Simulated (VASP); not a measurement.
# Si (a cell with a defect) in VASP: notebook

Runs on Si (a cell with a defect). Level: PBE. Tasks: single point.

All numbers are computed with VASP 6.6.1; they aren't measurements. Logs are shortened: lines on timing, memory, paths and dates and some standing lists are left out, and cuts for length are marked.

## 1. The cell of the first run

The cell holds a defect, 30 atoms: a = 9.474 Å, b = 9.474 Å, c = 9.474 Å, α = 109.47°, β = 109.47°, γ = 109.47°.

## 2. Single point, PBE

INCAR

```
PREC = Accurate
ENCUT = 400
EDIFF = 1E-6
ISMEAR = 0
SIGMA = 0.01
LREAL = F
LASPH = T
NELM = 120
ALGO = Normal
ISIF = 2
LWAVE = F
LCHARG = F
GGA = PE
NBANDS = 81
NELECT = 118.0
GGA_COMPAT = F
```

KPOINTS

```
Automatic mesh
0
Gamma
  1 1 1
  0.25 0.25 0.25
```

POSCAR

```
Si
1.0
   -5.4697269702      5.4697269702      5.4697269702
    5.4697269702     -5.4697269702      5.4697269702
    5.4697269702      5.4697269702     -5.4697269702
Si
30
Direct
    0.0029342286      0.0034070589      0.2523272557
    0.0029342286      0.2523272557      0.0034070589
    0.0002114594      0.5000000000      0.7478965924
    0.0002114594      0.7478965924      0.5000000000
    0.2495294873      0.0001645637      0.0001645637
    0.2506069729      0.2510798033      0.7476727443
    0.2506069729      0.7476727443      0.2510798033
    0.4995271697     -0.0034070589      0.7489201967
    0.5034879905      0.2519046043      0.5000000000
    0.5034879905      0.5000000000      0.2519046043
    0.4995271697      0.7489201967     -0.0034070589
    0.7493649236     -0.0001645637      0.5000000000
    0.7523148670      0.2521034076      0.2521034076
    0.7493649236      0.5000000000     -0.0001645637
    0.7515833862      0.7480953957      0.7480953957
    0.0006350764      0.0001645637      0.5000000000
   -0.0015833862      0.2519046043      0.2519046043
    0.0006350764      0.5000000000      0.0001645637
   -0.0023148670      0.7478965924      0.7478965924
    0.2504728303      0.0034070589      0.2510798033
    0.2504728303      0.2510798033      0.0034070589
    0.2465120095      0.5000000000      0.7480953957
    0.2465120095      0.7480953957      0.5000000000
    0.5004705127     -0.0001645637     -0.0001645637
    0.4993930271      0.2523272557      0.7489201967
    0.4993930271      0.7489201967      0.2523272557
    0.7470657714     -0.0034070589      0.7476727443
    0.7497885406      0.2521034076      0.5000000000
    0.7497885406      0.5000000000      0.2521034076
    0.7470657714      0.7476727443     -0.0034070589
```

Potentials or basis: VASP PAW PBE potentials, release 64 (Si).

Command:

```console
$ cat potpaw_PBE.64/Si/POTCAR > POTCAR
$ mpirun -np 1 vasp_std > vasp.out
```

OUTCAR:

```text
PREC = Accurate
   ENCUT = 400
   EDIFF = 1E-6
   ISMEAR = 0
   LREAL = F
   LASPH = T
   NELM = 120
   ISIF = 2
   GGA = PE
   NELECT = 118.0

 ion  position               nearest neighbor table
   1  0.003  0.003  0.252-  20 2.35  16 2.36  17 2.37  30 2.42
   2  0.003  0.252  0.003-  21 2.35  18 2.36  17 2.37  27 2.42
   3  0.000  0.500  0.748-  22 2.33  19 2.36  28 2.36  18 2.39
   4  0.000  0.748  0.500-  23 2.33  19 2.36  29 2.36  16 2.39
   5  0.250  0.000  0.000-  20 2.36  21 2.36  24 2.38  19 2.39
   6  0.251  0.251  0.748-  25 2.35  16 2.36  22 2.37  21 2.42
   7  0.251  0.748  0.251-  26 2.35  18 2.36  23 2.37  20 2.42
   8  0.500  0.997  0.749-  27 2.35  24 2.36  23 2.37  25 2.42
   9  0.503  0.252  0.500-  28 2.33  25 2.37  20 2.37
  10  0.503  0.500  0.252-  29 2.33  26 2.37  21 2.37
  11  0.500  0.749  0.997-  30 2.35  24 2.36  22 2.37  26 2.42
  12  0.749  1.000  0.500-  27 2.36  26 2.36  16 2.38  28 2.39
  13  0.752  0.252  0.252-  17 2.33  28 2.36  29 2.36  24 2.39
  14  0.749  0.500  1.000-  30 2.36  25 2.36  18 2.38  29 2.39
  15  0.752  0.748  0.748-  19 2.33  30 2.37  27 2.37
  16  0.001  0.000  0.500-   1 2.36   6 2.36  12 2.38   4 2.39
  17  0.998  0.252  0.252-  13 2.33   2 2.37   1 2.37
  18  0.001  0.500  0.000-   2 2.36   7 2.36  14 2.38   3 2.39
  19  0.998  0.748  0.748-  15 2.33   4 2.36   3 2.36   5 2.39
  20  0.250  0.003  0.251-   1 2.35   5 2.36   9 2.37   7 2.42
  21  0.250  0.251  0.003-   2 2.35   5 2.36  10 2.37   6 2.42
  22  0.247  0.500  0.748-   3 2.33   6 2.37  11 2.37
  23  0.247  0.748  0.500-   4 2.33   7 2.37   8 2.37
  24  0.500  1.000  1.000-   8 2.36  11 2.36   5 2.38  13 2.39
  25  0.499  0.252  0.749-   6 2.35  14 2.36   9 2.37   8 2.42
  26  0.499  0.749  0.252-   7 2.35  12 2.36  10 2.37  11 2.42
  27  0.747  0.997  0.748-   8 2.35  12 2.36  15 2.37   2 2.42
  28  0.750  0.252  0.500-   9 2.33   3 2.36  13 2.36  12 2.39
  29  0.750  0.500  0.252-  10 2.33   4 2.36  13 2.36  14 2.39
  30  0.747  0.748  0.997-  11 2.35  14 2.36  15 2.37   1 2.42

  LATTYP: Found a body centered cubic cell.
 ALAT       =    10.9394539404

  Lattice vectors:

 A1 = (  -5.4697269702,   5.4697269702,   5.4697269702)
 A2 = (   5.4697269702,  -5.4697269702,   5.4697269702)
 A3 = (   5.4697269702,   5.4697269702,  -5.4697269702)

Analysis of symmetry for initial positions (statically):
=====================================================================
 Subroutine PRICEL returns:
 Original cell was already a primitive cell.

 Routine SETGRP: Setting up the symmetry group for a
 body centered cubic supercell.

 Subroutine GETGRP returns: Found 12 space group operations
 (whereof  2 operations were pure point group operations)
 out of a pool of 48 trial point group operations.

The static configuration has the point symmetry C_1h.
 The point group associated with its full space group is D_3d.

Analysis of symmetry for dynamics (positions and initial velocities):
=====================================================================
 Subroutine PRICEL returns:
 Original cell was already a primitive cell.

 Routine SETGRP: Setting up the symmetry group for a
 body centered cubic supercell.

 Subroutine GETGRP returns: Found 12 space group operations
 (whereof  2 operations were pure point group operations)
 out of a pool of 48 trial point group operations.

The dynamic configuration has the point symmetry C_1h.
 The point group associated with its full space group is D_3d.

 Subroutine INISYM returns: Found 12 space group operations
 (whereof  2 operations are pure point group operations),
 and found     1 'primitive' translations

----------------------------------------------------------------------------------------

                                     Primitive cell

  volume of cell :     654.5713

  direct lattice vectors                    reciprocal lattice vectors
    -5.469726970  5.469726970  5.469726970     0.000000000  0.091412241  0.091412241
     5.469726970 -5.469726970  5.469726970     0.091412241  0.000000000  0.091412241
     5.469726970  5.469726970 -5.469726970     0.091412241  0.091412241  0.000000000

  length of vectors
     9.473845016  9.473845016  9.473845016     0.129276431  0.129276431  0.129276431

  position of ions in fractional coordinates (direct lattice)
     0.002934229  0.003407059  0.252327256
     0.002934229  0.252327256  0.003407059
     0.000211459  0.500000000  0.747896592
     0.000211459  0.747896592  0.500000000
     0.249529487  0.000164564  0.000164564
     0.250606973  0.251079803  0.747672744
[... 22 lines left out ...]
     0.749788541  0.500000000  0.252103408
     0.747065771  0.747672744  0.996592941

  ion indices of the primitive-cell ions
   primitive index   ion index
                 1           1
                 2           2
                 3           3
                 4           4
                 5           5
                 6           6
[... 22 lines left out ...]
                29          29
                30          30

----------------------------------------------------------------------------------------

 KPOINTS: Automatic mesh

Automatic generation of k-mesh.
 Grid dimensions read from file:
 generate k-points for:    1    1    1

 Generating k-lattice:

  Cartesian coordinates                     Fractional coordinates (reciprocal lattice)
     0.000000000  0.091412241  0.091412241     1.000000000  0.000000000  0.000000000
     0.091412241  0.000000000  0.091412241     0.000000000  1.000000000  0.000000000
     0.091412241  0.091412241  0.000000000     0.000000000  0.000000000  1.000000000

  Length of vectors
     0.129276431  0.129276431  0.129276431

  Shift w.r.t. Gamma in fractional coordinates (k-lattice)
     0.250000000  0.250000000  0.250000000

 Subroutine IBZKPT returns following result:
 ===========================================

 Found      1 irreducible k-points:

 Following reciprocal coordinates:
            Coordinates               Weight
  0.250000  0.250000  0.250000      2.000000
   k-points           NKPTS =      1   k-points in BZ     NKDIM =      1   number of bands    NBANDS=     81
   number of dos      NEDOS =    301   number of ions     NIONS =     30
   total plane-waves  NPLWV = 262144
   dimension x,y,z NGX =    64 NGY =   64 NGZ =   64
   dimension x,y,z NGXF=   128 NGYF=  128 NGZF=  128
   ions per type =              30
   NGX,Y,Z   is equivalent  to a cutoff of  11.23, 11.23, 11.23 a.u.
   NGXF,Y,Z  is equivalent  to a cutoff of  22.46, 22.46, 22.46 a.u.
 SYSTEM =  unknown system
   PREC   = accura    normal or accurate (medium, high low for compatibility)
   ISTART =      0    job   : 0-new  1-cont  2-samecut
   ICHARG =      2    charge: 1-file 2-atom 10-const
   ISPIN  =      1    spin polarized calculation?
   LNONCOLLINEAR =      F non collinear calculations
   LSORBIT =      F    spin-orbit coupling
   LASPH  =      T    aspherical Exc in radial PAW
   ENCUT  =  400.0 eV  29.40 Ry    5.42 a.u.  15.45 15.45 15.45*2*pi/ulx,y,z
   NELM   =    120;   NELMIN=  2; NELMDL= -5     # of ELM steps
   EDIFF  = 0.1E-05   stopping-criterion for ELM
   LREAL  =      F    real-space projection
   EDIFFG = 0.1E-04   stopping-criterion for IOM
   NSW    =      0    number of steps for IOM
   IBRION =     -1    ionic relax: 0-MD 1-quasi-New 2-CG
   NFREE  =      0    steps in history (QN), initial steepest desc. (CG)
   ISIF   =      2    stress and relaxation
   ISYM   =      2    0-nonsym 1-usesym 2-fastsym
   POTIM  = 0.5000    time-step for ionic-motion
   TEBEG  =    0.0;   TEEND  =   0.0 temperature during run
   PSTRESS=    0.0 pullay stress
   NELECT =     118.0000    total number of electrons
   NUPDOWN=      -1.0000    fix difference up-down
   EMIN   =  10.00;   EMAX   =-10.00  energy-range for DOS
   EFERMI =   0.00;   METHOD = LEGACY
   ISMEAR =     0;   SIGMA  =   0.01  broadening in eV -4-tet -1-fermi 0-gaus
   EFERMI_NEDOS =   21; number of points for ismear=-14 and -15
   IALGO  =     38    algorithm
   IMIX   =      4    mixing-type and parameters
     AMIX     =   0.40;   BMIX     =  1.00
     AMIX_MAG =   1.60;   BMIX_MAG =  1.00
  volume/ion in A,a.u.               =      21.82       147.24
  Fermi-wavevector in a.u.,A,eV,Ry     =   0.924804  1.747627 11.636560  0.855263
  Thomas-Fermi vector in A             =   2.050590
   LORBIT       =      0    0 simple, 1 ext, 2 COOP (PROOUT), +10 PAW based schemes
   GGA     = PE    functional components
   LHFCALC =     F    Hartree Fock is set to
   AEXX    =    0.0000 exact exchange contribution
   IVDW    =     0    specifies the selected vdW correction
   LEPSILON=     F    determine dielectric tensor
   LRPA    =     F    only Hartree local field effects (RPA)
 non-spin polarized calculation
 Gauss-broadening in eV      SIGMA  =   0.01
  energy-cutoff  :      400.00
  volume of cell :      654.57
 maximum number of plane-waves:     11872
 NGX is ok and might be reduce to    64
   NGX = 31   NGY = 31   NGZ = 31

 number of electron     117.9999994 magnetization

 Free energy of the ion-electron system (eV)
  ---------------------------------------------------
  ext. energy  EPLUGINS =         0.00000000
  ---------------------------------------------------
  free energy    TOTEN  =      -165.93205833 eV

  energy without entropy =     -165.93205833  energy(sigma->0) =     -165.93205833

 E-fermi :   4.3823     XC(G=0):  -8.9846

 val. band max:        4.3020531598   @ k =   0.2500   0.2500   0.2500
 cond. band min:       5.1578863994   @ k =   0.2500   0.2500   0.2500
 fundamental gap:      0.8558332396
 Fermi energy:         4.3823111800

 k-point     1 :       0.2500    0.2500    0.2500
  band No.  band energies     occupation
      1      -5.9575      2.00000
      2      -5.9575      2.00000
      3      -5.9065      2.00000
      4      -5.5492      2.00000
      5      -4.1302      2.00000
      6      -4.1302      2.00000
[... 63 lines left out ...]
     70       6.8042      0.00000
     71       6.8959      0.00000
 [bands above 71 left out]

------------------------ aborting loop because EDIFF is reached ----------------------------------------

  FORCE on cell =-STRESS in cart. coord.  units (eV):
  Direction    XX          YY          ZZ          XY          YZ          ZX
  --------------------------------------------------------------------------------------
  -------------------------------------------------------------------------------------
  Total      -22.9231359    -22.9231359    -22.9231359     -5.6567598      5.6567598     -5.6567598
  in kB      -56.1083730    -56.1083730    -56.1083730    -13.8459062     13.8459062    -13.8459062
  external PRESSURE =     -56.1083730 kB  Pullay stress =       0.0000000 kB

 VOLUME and BASIS-vectors are now :
 -----------------------------------------------------------------------------
  energy-cutoff  :      400.00
  volume of cell :      654.57
      direct lattice vectors                 reciprocal lattice vectors
    -5.469726970  5.469726970  5.469726970     0.000000000  0.091412241  0.091412241
     5.469726970 -5.469726970  5.469726970     0.091412241  0.000000000  0.091412241
     5.469726970  5.469726970 -5.469726970     0.091412241  0.091412241  0.000000000

 POSITION                                       TOTAL-FORCE (eV/Angst)
 -----------------------------------------------------------------------------------
      1.38275      1.37757     -1.34548        -0.001400     -0.002419      0.005538
      1.38275     -1.34548      1.37757        -0.001400      0.005538     -0.002419
      6.82450      1.35708     -1.35477        -0.000102     -0.001232      0.000102
      6.82450     -1.35477      1.35708        -0.000102      0.000102     -0.001232
     -1.36306      1.36486      1.36486         0.001318     -0.003979     -0.003979
      4.09215      4.08698     -1.34548         0.002419      0.001400      0.005538
[... 22 lines left out ...]
      0.01266      2.74521      5.45707         0.000102      0.001232     -0.000102
      5.45441      5.44777      2.72472         0.001400     -0.005538      0.002419
 -----------------------------------------------------------------------------------
    total drift:                               -0.000000      0.000000      0.000000

  FREE ENERGIE OF THE ION-ELECTRON SYSTEM (eV)
  ---------------------------------------------------
  free  energy   TOTEN  =      -165.9320583343 eV

  energy  without entropy=     -165.9320583343  energy(sigma->0) =     -165.93205833
```

It took 1.8 min on 1 thread of Intel Xeon (Emerald Rapids), shared host; peak memory 0.53 GiB.

Results:

```
Free energy   : -165.9321 eV
Largest force : 0.006 eV/Å
```

Forces in eV/Å, atoms in the order of the input:
```
Si  -0.001 -0.002  0.006
Si  -0.001  0.006 -0.002
Si   0.000 -0.001  0.000
Si   0.000  0.000 -0.001
Si   0.001 -0.004 -0.004
Si   0.002  0.001  0.006
Si   0.002  0.006  0.001
Si  -0.006 -0.002  0.001
Si   0.000  0.000  0.001
Si   0.000  0.001  0.000
Si  -0.006  0.001 -0.002
Si   0.004 -0.004 -0.001
Si   0.001  0.000  0.000
Si   0.004 -0.001 -0.004
Si  -0.001  0.000  0.000
Si  -0.004  0.004  0.001
Si   0.001  0.000  0.000
Si  -0.004  0.001  0.004
Si  -0.001  0.000  0.000
Si   0.006  0.002 -0.001
Si   0.006 -0.001  0.002
Si   0.000 -0.001  0.000
Si   0.000  0.000 -0.001
Si  -0.001  0.004  0.004
Si  -0.002 -0.006 -0.001
Si  -0.002 -0.001 -0.006
Si   0.001  0.002 -0.006
Si   0.000  0.000  0.001
Si   0.000  0.001  0.000
Si   0.001 -0.006  0.002
```

Caveat: the k points lie up to 0.81 Å⁻¹ apart, too coarse for converged energies, forces and pressures; the cell carries a net charge on a neutralising background, which shifts energy and pressure; the cell is charged against a uniform background, so pressure and absolute levels hang on convention.

(Continued in part 2 of 2.)
